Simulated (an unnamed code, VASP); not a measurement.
# AgBr in two plane-wave programs

One calculation is typed for both programs; each brings its own data sets. How far apart do they land? The cell is taken from a series of runs on this material, whose earlier steps may have relaxed, scaled, displaced or heated it; both programs get it as it stands.

Method: plane waves, with VASP 6.6.1 beside it; PBE with D3(BJ), in the unnamed code.

## Step 1: Set-up

It takes space group Fm-3m (No. 225, cubic). The conventional cell has a = 5.841 Å, b = 5.841 Å, c = 5.841 Å, α = 90.00°, β = 90.00°, γ = 90.00°. Ag has 6 Br at 2.92 Å nearest. Br has 6 Ag at 2.92 Å nearest. Farther neighbours and most contacts between anions are not listed.

## Step 2: unnamed code: relaxation of cell and atoms, PBE with D3(BJ)

The unnamed code runs on its default PAW (the set named soft_2) files.

The relaxed volume is the usual yardstick between codes: in a stiff, nearly cubic crystal its relative difference is about their pressure difference at one cell divided by the bulk modulus.

Input file input.yaml:

```yaml
crystal:
  lattice:
    - [0.0, 2.9204202321, 2.9204202321]
    - [2.9204202321, 0.0, 2.9204202321]
    - [2.9204202321, 2.9204202321, 0.0]
  atoms:
    - { symbol: Ag, position: [0.0, 0.0, 0.0] }
    - { symbol: Br, position: [0.5, 0.5, 0.5] }
kpoints:
  mp_grid: { grid: [8, 8, 8] }
hamiltonian:
  xc: pbe
  dispersion: d3bj
scf:
  occupations: { method: fixed }
output:
  forces: true
  stress: true
  eigenvalues: true
relax:
  adjacent_minimum: "off"
  f_tol: 0.001
  max_steps: 60
  cell: { stress_tol: 0.01 }
```

Started as:

```sh
dft run input.yaml --threads 4 --pin off --max-ram 16384MiB --backend cpu --events-out ev --progress --plain --runs-dir out
```

Numbers of over 12 decimals in the logs are rounded to 6 here.

Output:

```text
Engine: dft, x86_64-unknown-linux-gnu
Pseudopotentials: kind: paw
Pseudopotential: Ag, paw, valence charge 19, recommended cutoff 420 eV (normal), Ag.paw
Pseudopotential: Br, paw, valence charge 7, recommended cutoff 420 eV (normal), Br.paw
Functional definition: PBE
  parameter kappa = 0.804
  parameter beta = 0.066725
  exchange = pbe_x(kappa = kappa, mu = beta*pi^2/3)
  correlation = pbe_c(beta = beta)
Crystal: 2 atoms, lattice volume = 49.816 Å³
Basis set: ecut = 420 eV, 941 PW (Γ), exchange–correlation on 60×60×60 points (8 copies of the dense FFT grid, shifted against one another)
Bands: 17, of which v1, the nominal top of the filled ones, is band 13 counted from 1 (12 counted from 0)
Symmetry: 48 space group operations
Space group: Fm-3m (ITA 225), of the structure as read, at distance tolerance 3.7e-5 Å
k-points: 29 of 512
Non-local potential: Ag, projectors of the file, l = 0: 3, l = 1: 2, l = 2: 2, l = 3: 1
Non-local potential: Br, projectors of the file, l = 0: 2, l = 1: 2, l = 2: 2
PAW form: soft (Blöchl's): semilocal exchange-correlation on the pseudo side does not see the compensation charge
PAW one-centre angular grid: Ag, 590 points (default); XC on 64 Gauss nodes
PAW one-centre angular grid: Br, 110 points (default); XC on 64 Gauss nodes
Initial density: superposition of atomic densities (neutral atoms: chi_scale 0, normalization atom), corrected by the library's trained network
Initial wavefunctions: pseudopotential atomic-orbital guess
Functional: x = pbe(κ = 0.804, μ = 0.219515), c = pbe(β = 0.066725)
SCF iter   1: F=—  HF=-10375.057424 eV  |F-HF|=—  |Δ(HF+E_count)|=         —  Δρ=3.08e-4  dr2=3.77e-5  ethr=1.77e-3  ⟨swp⟩=5.0  Hψ=2038  notcnv=0  defer=52
preconditioner: auto → none  [insulator: Δε(μ)=0.687 eV  Ē_g=10.369 eV  n_scr=14 (ndim 8)  ℏωp=22.3 eV  f_vac=0.028  ε∞_Penn≈5.6]
SCF iter   2: F=—  HF=-10375.059009 eV  |F-HF|=—  |Δ(HF+E_count)|=   1.59e-3  Δρ=2.49e-4  dr2=1.77e-5  ethr=1.45e-7  ⟨swp⟩=4.2  Hψ=1585  notcnv=0  defer=58
SCF iter   3: F=—  HF=-10375.059024 eV  |F-HF|=—  |Δ(HF+E_count)|=   1.53e-5  Δρ=9.51e-5  dr2=2.45e-6  ethr=6.81e-8  ⟨swp⟩=2.0  Hψ=838  notcnv=0  defer=58
SCF iter   4: F=—  HF=-10375.059031 eV  |F-HF|=—  |Δ(HF+E_count)|=   7.16e-6  Δρ=4.23e-5  dr2=4.97e-7  ethr=9.41e-9  ⟨swp⟩=2.0  Hψ=712  notcnv=0  defer=58
iter 5 did not close the SCF: its close was put off for the readings that it lacked (scf_convergence_deferred on its scf_iter line)
SCF iter   5: F=-10375.059034 eV  HF=-10375.059034 eV  |F-HF|=7.94e-8  |Δ(HF+E_count)|=   2.04e-6  Δρ=1.08e-5  dr2=3.80e-8  ethr=1.91e-9  ⟨swp⟩=2.0  Hψ=754  notcnv=0  defer=58
SCF iter   6: F=-10375.059034 eV  HF=-10375.059034 eV  |F-HF|=2.02e-9  |Δ(HF+E_count)|=   1.01e-7  Δρ=2.56e-6  dr2=2.29e-9  ethr=1.46e-10  ⟨swp⟩=6.2  Hψ=2377  notcnv=0
SCF 1 converged in 6 iterations: F = -10375.059034 eV  dr2 = 2.29e-9
  greatest PAW one-centre occupation: 1.000 electrons in one spin orbital (limit 2), on the Ag atom at site 0 (counted from 0), in its partial waves of l = 0
relax step   1: F+E_penalty+E_count = -10375.05903361 eV  Δ(F+E_penalty+E_count) = +0.000e0 eV  max|allowed force component| = 4.654e-29 eV/Å  Δτ_max = 0.0000 Å  P = -2.318 GPa  Ω = 49.816 Å³  (6 SCF iters, dr2 threshold 1.00e-7 eV, accepted)
[...]
relax step   2: F+E_penalty+E_count = -10375.08082133 eV  Δ(F+E_penalty+E_count) = -2.179e-2 eV  max|allowed force component| = 2.531e-30 eV/Å  Δτ_max = 0.0000 Å  P = +0.290 GPa  Ω = 46.760 Å³  energy of the carried Pulay correction = +7.241e-4 eV  (6 SCF iters, dr2 threshold 2.00e-7 eV, accepted)
[...]
relax step   3: F+E_penalty+E_count = -10375.08099217 eV  Δ(F+E_penalty+E_count) = -1.708e-4 eV  max|allowed force component| = 6.771e-30 eV/Å  Δτ_max = 0.0000 Å  P = -0.038 GPa  Ω = 47.082 Å³  energy of the carried Pulay correction = +6.442e-4 eV  (4 SCF iters, dr2 threshold 2.00e-7 eV, accepted)
[...]
relax step   4: F+E_penalty+E_count = -10375.08100584 eV  Δ(F+E_penalty+E_count) = -1.367e-5 eV  max|allowed force component| = 3.024e-30 eV/Å  Δτ_max = 0.0000 Å  P = -0.001 GPa  Ω = 47.044 Å³  energy of the carried Pulay correction = +6.534e-4 eV  (3 SCF iters, dr2 threshold 3.55e-9 eV, accepted)
[...]
relax step   5: F+E_penalty+E_count = -10375.08030600 eV  Δ(F+E_penalty+E_count) = +6.998e-4 eV  max|allowed force component| = 3.238e-30 eV/Å  Δτ_max = 0.0000 Å  P = +0.004 GPa  Ω = 47.044 Å³  stress off target by 3.95e-3 GPa  SCF on the basis re-selected at this cell (its energy is not comparable with the rows above)  (6 SCF iters)
basis re-selected at this cell: Δ(F+E_penalty+E_count) = +6.998e-4 eV, ΔP = +0.005 GPa vs the last step (what re-selecting the basis moved, of the pressure what is left beyond the Pulay correction that the steps carried, after the strain that the cell walked since its last selection, with what the two solves' SCF thresholds leave and, on support functions, any second-order correction that the steps lacked; it is no m [...]
SCF converged after 6 iterations
Free energy (F): -10375.080306 eV
Harris-Foulkes:  -10375.080306 eV  (|F-HF|=0.00e0)
Internal energy: -10375.080306 eV  (E = F + TS)
E sigma→0 (E₀):  -10375.080306 eV
Fermi energy:    8.295031 eV
--- Per-component energies (eV) ---
  E_band       = -359.903522
  E_kinetic    = 661.808155
  E_local      = -3317.507411  (includes V_loc(G=0)·N_el)
  E_nonlocal   = 153.890456
  E_hartree    = 1453.126279
  E_xc         = -447.612069
  E_vxc        = -336.156066  (∫ρ·V_xc dr)
  E_paw        = -6152.057372  (= ΣΔE_a)
  E_vpaw       = -428.191511  (= ΣTr[D̂ρ^β])
  E_aug_tail   = 0.000320  (compensation charges beyond the density's cutoff)
  E_ewald      = -2725.993513
  E_disp       = -0.735151  (pairwise vdW)
  E_smearing   = -0.000000  (= −TS)
  E_closure    = -0.000000  (closes the sum)
  Σ components = -10375.080306   (vs F -10375.080306, Δ=0.00e0)
--- Forces (eV/Å), atoms counted from 1 ---
  atom   1  Ag     0.00000000     0.00000000     0.00000000
  atom   2  Br    -0.00000000    -0.00000000     0.00000000
  max |Σ_I F_I| component: 5.62e-30 eV/Å
--- Stress (GPa, compression-positive) ---
        0.003951      -0.000000       0.000000
       -0.000000       0.003951       0.000000
       -0.000000      -0.000000       0.003951
  P = ⅓ Tr σ = 0.0040 GPa (0.040 kbar)
--- Band table (eV; the first three rows and the last of 29) ---
  k-point 0: bands = [... 9 lower, 5.4748, 6.3413, 6.3413, 6.3413, 8.9664, 18.2167, 18.2167, 18.2167]
  k-point 1: bands = [... 9 lower, 5.5184, 5.9955, 6.8150, 6.8150, 9.8180, 16.8694, 17.8500, 17.8500]
  k-point 2: bands = [... 9 lower, 5.6262, 5.9649, 7.5177, 7.5177, 11.1785, 15.4528, 16.5294, 16.5294]
  k-point 28: bands = [... 9 lower, 5.9051, 5.9873, 5.9873, 6.7483, 12.0892, 15.4420, 15.9711, 15.9711]
--- Relaxed structure (4 steps of the walk, 4 accepted, 1 SCFs on fresh bases) ---
  F+E_penalty+E_count = -10375.08030600 eV   max|allowed force component| = 3.238e-30 eV/Å   (the final SCF, on the basis selected at the relaxed cell)
  cell:  # Å, volume = 47.0443 Å³
    - [0, 2.865228, 2.865228]
    - [2.865228, 0, 2.865228]
    - [2.865228, 2.865228, 0]
  atoms:
    - { symbol: Ag, position: [0, 0, 0] }
    - { symbol: Br, position: [0.5, 0.5, 0.5] }
```

Elapsed: 2.4 s, on 4 threads of Intel Xeon Platinum 8488C (Sapphire Rapids), shared host; peak memory 0.4 GiB.

In the SCF lines HF is the Harris–Foulkes energy and dr2 the Hartree energy of the density residual, in eV; the loop may stop once dr2 is under the threshold and the program's other checks hold. Hψ counts applications of the Hamiltonian.

## Step 3: VASP: relaxation of cell and atoms, PBE with D3(BJ)

The same cell, functional and mesh now go to VASP, with its own data sets.

Lines of VASP's logs that name or quote its potential files are left out.

Input file INCAR:

```
PREC = Accurate
ENCUT = 600
EDIFF = 1E-6
ISMEAR = 0
SIGMA = 0.01
LREAL = F
LASPH = T
NELM = 80
ALGO = Normal
ISIF = 3
LWAVE = F
LCHARG = F
GGA = PE
IVDW = 12
IBRION = 2
NSW = 80
EDIFFG = -0.001
```

Input file POSCAR:

```
AgBr
1.0
    0.0000000000      2.9204202321      2.9204202321
    2.9204202321      0.0000000000      2.9204202321
    2.9204202321      2.9204202321      0.0000000000
Ag Br
1 1
Direct
    0.0000000000      0.0000000000      0.0000000000
    0.5000000000      0.5000000000      0.5000000000
```

Input file KPOINTS:

```
Automatic mesh
0
Gamma
  8 8 8
```

Potentials, in the order of the species: Ag and Br (PBE family, release 64).

Started as:

```sh
mpirun -np 1 vasp_std > vasp.out
```

Output:

```text
[banner, memory and clock lines left out]
POSCAR found type information on POSCAR AgBr
 POSCAR found :  2 types and       2 ions
 LDA part: xc-table for (Slater+PW92), standard interpolation
 POSCAR, INCAR and KPOINTS ok, starting setup
 FFT: planning ... GRIDC
 FFT: planning ... GRID_SOFT
 FFT: planning ... GRID
 WAVECAR not read
 entering main loop
N       E                     dE             d eps       ncg     rms          rms(c)
DAV:   1     0.109433128429E+03    0.10943E+03   -0.91358E+03   754   0.136E+03
DAV:   2    -0.719505331629E+00   -0.11015E+03   -0.10322E+03   857   0.261E+02
DAV:   3    -0.509230270796E+01   -0.43728E+01   -0.43520E+01   854   0.549E+01
DAV:   4    -0.512169911568E+01   -0.29396E-01   -0.29393E-01   839   0.505E+00
DAV:   5    -0.512195527332E+01   -0.25616E-03   -0.25615E-03   864   0.472E-01    0.517E+00
DAV:   6    -0.500365767858E+01    0.11830E+00   -0.24265E-01   795   0.735E+00    0.342E+00
DAV:   7    -0.499986415402E+01    0.37935E-02   -0.75158E-02   764   0.213E+00    0.146E+00
DAV:   8    -0.499988016155E+01   -0.16008E-04   -0.48214E-03   789   0.875E-01    0.281E-01
DAV:   9    -0.499993247344E+01   -0.52312E-04   -0.72119E-04   819   0.359E-01    0.355E-02
DAV:  10    -0.499996016458E+01   -0.27691E-04   -0.60283E-05   779   0.118E-01    0.208E-02
DAV:  11    -0.499996693066E+01   -0.67661E-05   -0.15749E-05   789   0.374E-02    0.744E-03
DAV:  12    -0.499996628752E+01    0.64314E-06   -0.13582E-06   617   0.153E-02
   1 F= -.56925974E+01 E0= -.56925974E+01  d E =-.569260E+01
       N       E                     dE             d eps       ncg     rms          rms(c)
DAV:   1    -0.550587177342E+01   -0.50590E+00   -0.94663E+00   754   0.350E+01    0.478E+00
DAV:   2    -0.501609523472E+01    0.48978E+00   -0.16265E+00   754   0.156E+01    0.136E+00
DAV:   3    -0.498560656220E+01    0.30489E-01   -0.77340E-02   764   0.204E+00    0.860E-01
DAV:   4    -0.498246278631E+01    0.31438E-02   -0.78661E-03   804   0.650E-01    0.311E-01
DAV:   5    -0.498235886170E+01    0.10392E-03   -0.75922E-04   839   0.456E-01    0.112E-01
DAV:   6    -0.498236667785E+01   -0.78161E-05   -0.28309E-04   834   0.211E-01    0.254E-02
DAV:   7    -0.498236178723E+01    0.48906E-05   -0.12586E-05   764   0.308E-02    0.136E-02
DAV:   8    -0.498236214040E+01   -0.35317E-06   -0.14801E-06   547   0.158E-02
   2 F= -.57146606E+01 E0= -.57146606E+01  d E =-.220632E-01
       N       E                     dE             d eps       ncg     rms          rms(c)
DAV:   1    -0.498248781538E+01   -0.12603E-03   -0.60038E-02   754   0.280E+00    0.378E-01
DAV:   2    -0.497947713596E+01    0.30107E-02   -0.87568E-03   754   0.126E+00    0.123E-01
DAV:   3    -0.497926525199E+01    0.21188E-03   -0.62662E-04   764   0.205E-01    0.848E-02
DAV:   4    -0.497925057404E+01    0.14678E-04   -0.48282E-05   804   0.727E-02    0.234E-02
DAV:   5    -0.497925274695E+01   -0.21729E-05   -0.17011E-05   824   0.671E-02    0.896E-03
DAV:   6    -0.497925217385E+01    0.57310E-06   -0.43137E-06   749   0.304E-02
   3 F= -.57148040E+01 E0= -.57148040E+01  d E =-.222066E-01
[... lines that VASP prints between these steps are left out, but for these:]
 reached required accuracy - stopping structural energy minimisation
```

Parts of OUTCAR (step 3):

```text
 ion  position               nearest neighbor table
   1  0.000  0.000  0.000-   2 2.92   2 2.92   2 2.92   2 2.92   2 2.92   2 2.92
   2  0.500  0.500  0.500-   1 2.92   1 2.92   1 2.92   1 2.92   1 2.92   1 2.92

----------------------------------------------------------------------------------------

  volume of cell :      49.8157

  direct lattice vectors                    reciprocal lattice vectors
     0.000000000  2.920420232  2.920420232    -0.171208237  0.171208237  0.171208237
     2.920420232  0.000000000  2.920420232     0.171208237 -0.171208237  0.171208237
     2.920420232  2.920420232  0.000000000     0.171208237  0.171208237 -0.171208237

 Following reciprocal coordinates:
            Coordinates               Weight
  0.000000  0.000000  0.000000      1.000000
  0.125000  0.000000  0.000000      8.000000
  0.250000  0.000000  0.000000      8.000000
  0.375000  0.000000  0.000000      8.000000
  0.500000  0.000000  0.000000      4.000000
  0.125000  0.125000  0.000000      6.000000
  0.250000  0.125000  0.000000     24.000000
  0.375000  0.125000  0.000000     24.000000
  0.500000  0.125000  0.000000     24.000000
 -0.375000  0.125000  0.000000     24.000000
 -0.250000  0.125000  0.000000     24.000000
 -0.125000  0.125000  0.000000     12.000000
  0.250000  0.250000  0.000000      6.000000
  0.375000  0.250000  0.000000     24.000000
  0.500000  0.250000  0.000000     24.000000
 -0.375000  0.250000  0.000000     24.000000
 -0.250000  0.250000  0.000000     12.000000
  0.375000  0.375000  0.000000      6.000000
[...]
3      -0.4862      2.00000
      4      -0.3681      2.00000
      5       1.1415      2.00000
      6       1.1662      2.00000
      7       1.4981      2.00000
      8       2.8811      2.00000
      9       3.6425      2.00000
     10       8.0289      0.00000
     11       9.2249      0.00000
     12      10.7969      0.00000
     13      11.3493      0.00000

 k-point    11 :      -0.2500    0.1250    0.0000
  band No.  band energies     occupation
      1     -11.1190      2.00000
      2      -0.9104      2.00000
      3      -0.3228      2.00000
      4       0.0453      2.00000
      5       1.0345      2.00000
      6       1.1060      2.00000
      7       1.4772      2.00000
      8       2.3394      2.00000
      9       3.4830      2.00000
     10       7.4479      0.00000
     11      10.1139      0.00000
     12      11.2927      0.00000
     13      11.3451      0.00000

 k-point    12 :      -0.1250    0.1250    0.0000
  band No.  band energies     occupation
      1     -11.2740      2.00000
      2      -0.2015      2.00000
      3       0.0235      2.00000
      4       0.5003      2.00000
      5       0.9411      2.00000
      6       1.0073      2.00000
      7       1.5612      2.00000
      8       1.8799      2.00000
      9       2.9242      2.00000
     10       6.2126      0.00000
     11      11.6637      0.00000
     12      11.7092      0.00000
     13      12.5250      0.00000

 k-point    13 :       0.2500    0.2500    0.0000
  band No.  band energies     occupation
      1     -11.1635      2.00000
      2      -0.8104      2.00000
      3       0.6156      2.00000
      4       0.6156      2.00000
      5       0.7309      2.00000
      6       0.9518      2.00000
      7       1.8107      2.00000
      8       1.8107      2.00000
      9       2.0359      2.00000
     10       6.9865      0.00000
     11      10.3813      0.00000
     12      11.5024      0.00000
     13      13.1799      0.00000

 [... further k-points ...]

------------------------ aborting loop because EDIFF is reached ----------------------------------------

 Edisp (eV)   -0.73555

 E8    (eV) :    -0.3102

  FORCE on cell =-STRESS in cart. coord.  units (eV):
  Direction    XX          YY          ZZ          XY          YZ          ZX
  --------------------------------------------------------------------------------------
  augment    86.21851    86.21851    86.21851    -0.00000    -0.00000    -0.00000
  -------------------------------------------------------------------------------------
  Total      -0.00095    -0.00095    -0.00095     0.00000    -0.00000     0.00000
  in kB      -0.03233    -0.03233    -0.03233     0.00000    -0.00000     0.00000
  external pressure =       -0.03 kB  Pullay stress =        0.00 kB

 VOLUME and BASIS-vectors are now :
 -----------------------------------------------------------------------------
  energy-cutoff  :      600.00
  volume of cell :       47.01
      direct lattice vectors                 reciprocal lattice vectors
     0.000000000  2.864505162  2.864505162    -0.174550218  0.174550218  0.174550218
     2.864505162  0.000000000  2.864505162     0.174550218 -0.174550218  0.174550218
     2.864505162  2.864505162  0.000000000     0.174550218  0.174550218 -0.174550218

 POSITION                                       TOTAL-FORCE (eV/Angst)
 -----------------------------------------------------------------------------------
      0.00000      0.00000      0.00000        -0.000000      0.000000      0.000000
      2.86451      2.86451      2.86451         0.000000     -0.000000     -0.000000
 -----------------------------------------------------------------------------------
    total drift:                                0.000000      0.000000      0.000000

  FREE ENERGIE OF THE ION-ELECTRON SYSTEM (eV)
  ---------------------------------------------------
  free  energy   TOTEN  =        -5.7148039975 eV

  energy  without entropy=       -5.7148039975  energy(sigma->0) =       -5.71480400

 reached required accuracy - stopping structural energy minimisation

[... 11 further parts left out ...]
```

## Step 4: Differences

Known differences besides the potentials themselves: fixed occupations in the unnamed code, narrow Gaussian smearing in VASP; the data sets hold 26 valence electrons in the unnamed code (on its default PAW (the set named soft_2) files) and 18 in VASP; the cutoff is 420 eV in the unnamed code and 600 eV in VASP; the unnamed code adds a Pulay correction to the stress that steers its cell, VASP none. Total energies have different zeros and are not compared.

The two programs side by side:

| quantity | unnamed code | VASP | difference |
| --- | --- | --- | --- |
| volume (Å³) | 47.04 | 47.01 | +0.08 % |
| edge a after relaxation, in the typed setting (Å) | 4.052 | 4.051 | +0.02 % |

## Step 5: Results

| Property | Result |
| --- | --- |
| difference in volume (relaxation of cell and atoms, PBE with D3(BJ)) | 0.076 % |

What this shows: The difference in volume is 0.076 % (relaxation of cell and atoms, PBE with D3(BJ)), within the 1.2 % picked in this series as the mark of a large difference, as far as the stopping tolerances let one tell. The data sets hold unlike numbers of valence electrons (26 in the unnamed code and 18 in VASP), so part of the differences may come from the potentials. How closely two codes agree says nothing of how well the functional describes the real material.

[Lines on the potential files, build, host, timing and source positions are cut from VASP's logs without a mark.]

[Logs are printed without paths, hosts, clocks, repeated set-up lines and the standing remarks that a program may print on its own settings, such as how far it seeks lower states.]

[Hosts, paths, dates, database ids (printed as entryN), source tags and the programs' standing remarks are cut or masked in the printed files.]

[VASP runs that did not converge can be left out without a line of their own.]
